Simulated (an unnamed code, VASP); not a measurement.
**Cross-check of MnAs between VASP and the unnamed code**

Wanted: the spread between two codes on one cell, functional and k mesh. The cell comes out of the VASP series on this material, whose earlier steps may have relaxed, scaled or displaced it; both programs get it as it stands.

Calculated with the unnamed code; plane waves, with VASP 6.6.1 beside it; relaxation of cell and atoms at PBE and relaxation of cell and atoms at PBE with D3(BJ).

### Step 1. The starting structure

The structure is hexagonal, space group P6_3/mmc (No. 194). The conventional cell has a = 3.647 Å, b = 3.647 Å, c = 5.502 Å, α = 90.00°, β = 90.00°, γ = 120.00°. As has 6 Mn at 2.52 Å nearest. Nearest to Mn lie 6 As at 2.52 Å and 2 Mn at 2.75 Å. Farther neighbours are not listed.

As a file:

```
As Mn
1.0
     3.64740    0.00000    0.00000
    -1.82370    3.15874    0.00000
     0.00000    0.00000    5.50233
As Mn
2 2
Direct
  0.33333 0.66667 0.25000
  0.66667 0.33333 0.75000
  0.00000 0.00000 0.50000
  0.00000 0.00000 0.00000
```

### Step 2. VASP: relaxation of cell and atoms, PBE

The relaxed volume is the usual yardstick between codes: its relative difference is about their pressure difference at one cell divided by the bulk modulus.

Lines of VASP's logs that name or quote its potential files are left out.

INCAR

```
SYSTEM = MnAs
PREC = Accurate
ENCUT = 450
EDIFF = 1E-06
NELM = 100
ISMEAR = 1
SIGMA = 0.15
LREAL = .FALSE.
ALGO = Normal
GGA = PE
NBANDS = 31
ISPIN = 2
MAGMOM = 0 0 4 4
LASPH = .TRUE.
LMAXMIX = 4
LORBIT = 11
LWAVE = .FALSE.
LCHARG = .FALSE.
KPAR = 8
IBRION = 2
NSW = 50
ISIF = 3
EDIFFG = -0.006
```

POSCAR

```
MnAs
1.0
    3.6474033398      0.0000000000      0.0000000000
   -1.8237016699      3.1587439501      0.0000000000
    0.0000000000      0.0000000000      5.5023339341
As Mn
2 2
Direct
    0.3333333333      0.6666666667      0.2500000000
    0.6666666667      0.3333333333      0.7500000000
    0.0000000000      0.0000000000      0.5000000000
    0.0000000000      0.0000000000      0.0000000000
```

KPOINTS

```
Automatic mesh
0
Gamma
12 12 6
0 0 0
```

PAW data sets: As and Mn_pv (PBE family, release 64).

Launch:

```console
$ mpirun -np 8 vasp_std
```

Numbers of over 12 decimals in the logs are rounded to 6 here.

What it wrote:

```text
[banner, memory and clock lines left out]
running    8 mpi-ranks, on    1 nodes
 distrk:  each k-point on    1 cores,    8 groups
 distr:  one band on    1 cores,    1 groups

 POSCAR found type information on POSCAR AsMn
 POSCAR found :  2 types and       4 ions
|                                                                             |
|           W    W    AA    RRRRR   N    N  II  N    N   GGGG   !!!           |
|           W    W   A  A   R    R  NN   N  II  NN   N  G    G  !!!           |
|           W    W  A    A  R    R  N N  N  II  N N  N  G       !!!           |
|           W WW W  AAAAAA  RRRRR   N  N N  II  N  N N  G  GGG   !            |
|           WW  WW  A    A  R   R   N   NN  II  N   NN  G    G                |
|           W    W  A    A  R    R  N    N  II  N    N   GGGG   !!!           |
|                                                                             |
|     For optimal performance we recommend to set                             |
|       NCORE = 2 up to number-of-cores-per-socket                            |
|     NCORE specifies how many cores store one orbital (NPAR=cpu/NCORE).      |
|     This setting can greatly improve the performance of VASP for DFT.       |
|     The default, NCORE=1 might be grossly inefficient on modern             |
|     multi-core architectures or massively parallel machines. Do your        |
|     Unfortunately you need to use the default for GW and RPA                |
|     calculations (for HF NCORE is supported but not extensively tested      |
|     yet).                                                                   |
|                                                                             |

 LDA part: xc-table for (Slater+PW92), standard interpolation
 POSCAR, INCAR and KPOINTS ok, starting setup
 FFT: planning ... GRIDC
 FFT: planning ... GRID_SOFT
 FFT: planning ... GRID
 WAVECAR not read
 entering main loop
       N       E                     dE             d eps       ncg     rms          rms(c)
DAV:   1     0.331730849295E+03    0.33173E+03   -0.17928E+04  9800   0.115E+03
DAV:   2    -0.116046990140E+02   -0.34334E+03   -0.32558E+03  9599   0.351E+02
DAV:   3    -0.303082342533E+02   -0.18704E+02   -0.18330E+02 11103   0.906E+01
DAV:   4    -0.305889114317E+02   -0.28068E+00   -0.28032E+00 10250   0.111E+01
DAV:   5    -0.305925297372E+02   -0.36183E-02   -0.36182E-02 11013   0.134E+00    0.192E+01
DAV:   6    -0.310870686444E+02   -0.49454E+00   -0.19766E+01 10348   0.494E+01    0.191E+01
DAV:   7    -0.282854482591E+02    0.28016E+01   -0.96697E+00 10383   0.348E+01    0.552E+00
DAV:   8    -0.282801263960E+02    0.53219E-02   -0.46861E-01 10243   0.423E+00    0.257E+00
DAV:   9    -0.282732258991E+02    0.69005E-02   -0.64950E-02 10677   0.203E+00    0.107E+00
DAV:  10    -0.282742038677E+02   -0.97797E-03   -0.94221E-03 10184   0.729E-01    0.391E-01
DAV:  11    -0.282750861935E+02   -0.88233E-03   -0.18613E-03 10372   0.323E-01    0.124E-01
DAV:  12    -0.282751180906E+02   -0.31897E-04   -0.24006E-04 10517   0.115E-01    0.483E-02
DAV:  13    -0.282751244061E+02   -0.63155E-05   -0.26865E-05 10348   0.331E-02    0.219E-02
DAV:  14    -0.282751268037E+02   -0.23977E-05   -0.78805E-06 10378   0.222E-02    0.592E-03
DAV:  15    -0.282751270841E+02   -0.28038E-06   -0.93967E-07  6684   0.606E-03
   1 F= -.28275127E+02 E0= -.28275856E+02  d E =-.282751E+02  mag=     5.5863
 curvature:   0.00 expect dE= 0.000E+00 dE for cont linesearch  0.000E+00
 trial: gam= 0.00000 g(F)=  0.415E-48 g(S)=  0.302E-03 ort = 0.000E+00 (trialstep = 0.100E+01)
 search vector abs. value=  0.302E-03
 bond charge predicted
       N       E                     dE             d eps       ncg     rms          rms(c)
DAV:   1    -0.282839334362E+02   -0.88066E-02   -0.82897E-02 10334   0.316E+00    0.914E-01
DAV:   2    -0.282857574830E+02   -0.18240E-02   -0.62358E-02 10565   0.298E+00    0.110E+00
DAV:   3    -0.282754471189E+02    0.10310E-01   -0.16226E-02 10446   0.157E+00    0.135E-01
DAV:   4    -0.282753072141E+02    0.13990E-03   -0.59103E-04  9851   0.118E-01    0.880E-02
DAV:   5    -0.282752180076E+02    0.89207E-04   -0.27959E-04 10922   0.134E-01    0.261E-02
DAV:   6    -0.282752159012E+02    0.21064E-05   -0.96437E-06  9858   0.220E-02    0.144E-02
DAV:   7    -0.282752131255E+02    0.27757E-05   -0.12844E-06  8327   0.734E-03    0.572E-03
DAV:   8    -0.282752125066E+02    0.61892E-06   -0.14565E-07  4936   0.283E-03
   2 F= -.28275213E+02 E0= -.28276056E+02  d E =-.854225E-04  mag=     5.5687
 trial-energy change:   -0.000085  1 .order   -0.000082   -0.000302    0.000137
 step:   0.6875(harm=  0.6875)  dis= 0.00000  next Energy=   -28.275231 (dE=-0.104E-03)
 bond charge predicted
       N       E                     dE             d eps       ncg     rms          rms(c)
DAV:   1    -0.282760861112E+02   -0.87299E-03   -0.80904E-03 10285   0.989E-01    0.285E-01
DAV:   2    -0.282762343027E+02   -0.14819E-03   -0.61366E-03 10579   0.933E-01    0.344E-01
DAV:   3    -0.282752434263E+02    0.99088E-03   -0.15518E-03 10481   0.487E-01    0.415E-02
DAV:   4    -0.282752338352E+02    0.95911E-05   -0.56699E-05  9844   0.360E-02    0.274E-02
DAV:   5    -0.282752285829E+02    0.52523E-05   -0.25491E-05 10957   0.414E-02    0.798E-03
DAV:   6    -0.282752288573E+02   -0.27441E-06   -0.87182E-07  5865   0.692E-03
   3 F= -.28275229E+02 E0= -.28276039E+02  d E =-.101773E-03  mag=     5.5738
 curvature:  -0.34 expect dE=-0.462E-06 dE for cont linesearch -0.945E-08
 trial: gam=-0.00509 g(F)=  0.743E-49 g(S)=  0.134E-05 ort = 0.288E-05 (trialstep = 0.938E+00)
 search vector abs. value=  0.132E-05
 reached required accuracy - stopping structural energy minimisation
```

OUTCAR, selected parts (step 2):

```text
ion  position               nearest neighbor table
   1  0.333  0.667  0.250-   3 2.52   4 2.52   3 2.52   4 2.52   3 2.52   4 2.52
   2  0.667  0.333  0.750-   3 2.52   4 2.52   3 2.52   4 2.52   3 2.52   4 2.52
   3  0.000  0.000  0.500-   1 2.52   2 2.52   1 2.52   2 2.52   2 2.52   1 2.52   4 2.75   4 2.75

  LATTYP: Found a hexagonal cell.
 ALAT       =     3.6474033398
 C/A-ratio  =     1.5085619608

 Subroutine GETGRP returns: Found 24 space group operations
 (whereof 12 operations were pure point group operations)

The static configuration has the point symmetry D_3d.
 The point group associated with its full space group is D_6h.

 Found     76 irreducible k-points:

   k-points           NKPTS =     76   k-points in BZ     NKDIM =     76   number of bands    NBANDS=     31

   dimension x,y,z NGX =    28 NGY =   28 NGZ =   40
   dimension x,y,z NGXF=    56 NGYF=   56 NGZF=   80

   ENCUT  =  450.0 eV  33.07 Ry    5.75 a.u.   6.31  6.31  9.52*2*pi/ulx,y,z

   NELECT =      36.0000    total number of electrons

 k-points in reciprocal lattice and weights: Automatic mesh
   0.00000000  0.00000000  0.00000000       0.001
   0.08333333 -0.00000000  0.00000000       0.007
   0.16666667 -0.00000000  0.00000000       0.007
   0.25000000 -0.00000000  0.00000000       0.007
   0.33333333  0.00000000  0.00000000       0.007
   0.41666667 -0.00000000  0.00000000       0.007
   0.50000000 -0.00000000  0.00000000       0.003
   0.08333333  0.08333333  0.00000000       0.007
   0.16666667  0.08333333  0.00000000       0.014
[...]
0.33333333  0.25000000  0.50000000       0.014
   0.33333333  0.33333333  0.50000000       0.002

 average (electrostatic) potential at core
       1 -47.3988       2 -47.3988       3 -67.3670       4 -67.3670

 E-fermi :   7.5424

 spin component 1
 k-point     1 :       0.0000    0.0000    0.0000
  band No.  band energies     occupation
    ...
     15       4.9385      1.00000
     16       4.9385      1.00000
     17       5.9846      1.00000
     18       5.9846      1.00000
     19       7.5135      0.65961
     20       8.1735     -0.00000
     21       8.1735     -0.00000
     22       9.3495     -0.00000
     23      10.7907      0.00000
     24      10.7907      0.00000
    ...

 k-point     2 :       0.0833   -0.0000    0.0000
  band No.  band energies     occupation
    ...
     15       4.8468      1.00000
     16       4.9739      1.00000
     17       5.9432      1.00000
     18       5.9813      1.00000
     19       7.4916      0.76948
     20       7.6544      0.02489
     21       8.0316     -0.00002
     22       9.4806     -0.00000
     23      10.0559     -0.00000
     24      10.7585      0.00000
    ...

 k-point     3 :       0.1667   -0.0000    0.0000
  band No.  band energies     occupation
    ...
     16       5.0737      1.00000
     17       5.8574      1.00000
     18       5.9724      1.00000
     19       6.7448      1.00000
     20       7.4170      0.99872
     21       7.6269      0.09731
     22       9.2001     -0.00000
     23       9.7407     -0.00000
     24      10.7686      0.00000
     25      12.7742      0.00000
    ...

 k-point     4 :       0.2500   -0.0000    0.0000
  band No.  band energies     occupation
    ...
     17       5.7741      1.00000
     18       5.9605      1.00000
     19       6.1327      1.00000
     20       7.0542      1.00002
     21       7.2539      1.01016
     22       8.4217     -0.00000
     23       9.8142     -0.00000
     24      10.8795      0.00000
     25      12.6534      0.00000
     26      14.1887      0.00000
    ...

 k-point     5 :       0.3333    0.0000    0.0000
  band No.  band energies     occupation
    ...
     17       5.7085      1.00000
     18       5.8240      1.00000
     19       5.9486      1.00000
     20       6.4312      1.00000
     21       6.9314      1.00000
     22       7.8316     -0.01003
     23       9.5208     -0.00000
     24      11.0234      0.00000
     25      12.5059      0.00000
     26      13.6108      0.00000
    ...

 k-point     6 :       0.4167   -0.0000    0.0000
  band No.  band energies     occupation
    ...
     18       5.6659      1.00000
     19       5.8342      1.00000
     20       5.9400      1.00000
     21       6.4456      1.00000
     22       7.5097      0.68001
     23       9.1671     -0.00000
     24      11.1322      0.00000
     25      12.4822      0.00000
     26      13.0032      0.00000
     27      13.9229      0.00000
    ...

  Total       -0.0050824     -0.0050824      0.0077298      0.0000000      0.0000000     -0.0000000
  in kB       -0.1287422     -0.1287422      0.1958040      0.0000000      0.0000000     -0.0000000
  external PRESSURE =      -0.0205601 kB  Pullay stress =       0.0000000 kB

  energy-cutoff  :      450.00
  volume of cell :       63.25
      direct lattice vectors                 reciprocal lattice vectors
     3.644621569  0.000000000  0.000000000     0.274376909  0.158411582 -0.000000000
    -1.822310784  3.156334866 -0.000000000     0.000000000  0.316823164  0.000000000
     0.000000000  0.000000000  5.498225629    -0.000000000  0.000000000  0.181876858

 POSITION                                       TOTAL-FORCE (eV/Angst)
 -----------------------------------------------------------------------------------
     -0.00000      2.10422      1.37456        -0.000000      0.000000      0.000000
      1.82231      1.05211      4.12367         0.000000      0.000000      0.000000
      0.00000      0.00000      2.74911         0.000000      0.000000      0.000000
      0.00000      0.00000      0.00000         0.000000      0.000000      0.000000
 -----------------------------------------------------------------------------------
    total drift:                               -0.000000      0.000000     -0.000000

  FREE ENERGIE OF THE ION-ELECTRON SYSTEM (eV)
  ---------------------------------------------------
  free  energy   TOTEN  =       -28.2752288573 eV

  energy  without entropy=      -28.2776594510  energy(sigma->0) =      -28.27603906

 reached required accuracy - stopping structural energy minimisation

 total charge
# of ion       s       p       d       tot
------------------------------------------
    1        1.215   1.539   0.063   2.817
    2        1.215   1.539   0.063   2.817
    3        0.293   6.270   5.123  11.687
    4        0.293   6.270   5.123  11.687
--------------------------------------------------
tot          3.016  15.619  10.372  29.008

 magnetization (x)
# of ion       s       p       d       tot
------------------------------------------
    1       -0.000  -0.124   0.007  -0.118
    2       -0.000  -0.124   0.007  -0.118
    3        0.031   0.024   2.807   2.861
    4        0.031   0.024   2.807   2.861
--------------------------------------------------
tot          0.061  -0.201   5.626   5.487

[... 6 further parts left out ...]
```

The magnetic state follows from one typed start and may not be the lowest. The run keeps the 24 symmetry operations of its start, so it cannot find a distortion of lower symmetry.

(Part 1 of 2 ends here.)

[Lines on the potential files, build, host, timing and source positions are cut from VASP's logs without a mark.]

[Logs are printed without paths, hosts, clocks, repeated set-up lines and the standing remarks that a program may print on its own settings, such as how far it seeks lower states.]

[Hosts, paths, dates, database ids (printed as entryN), source tags and the programs' standing remarks are cut or masked in the printed files.]
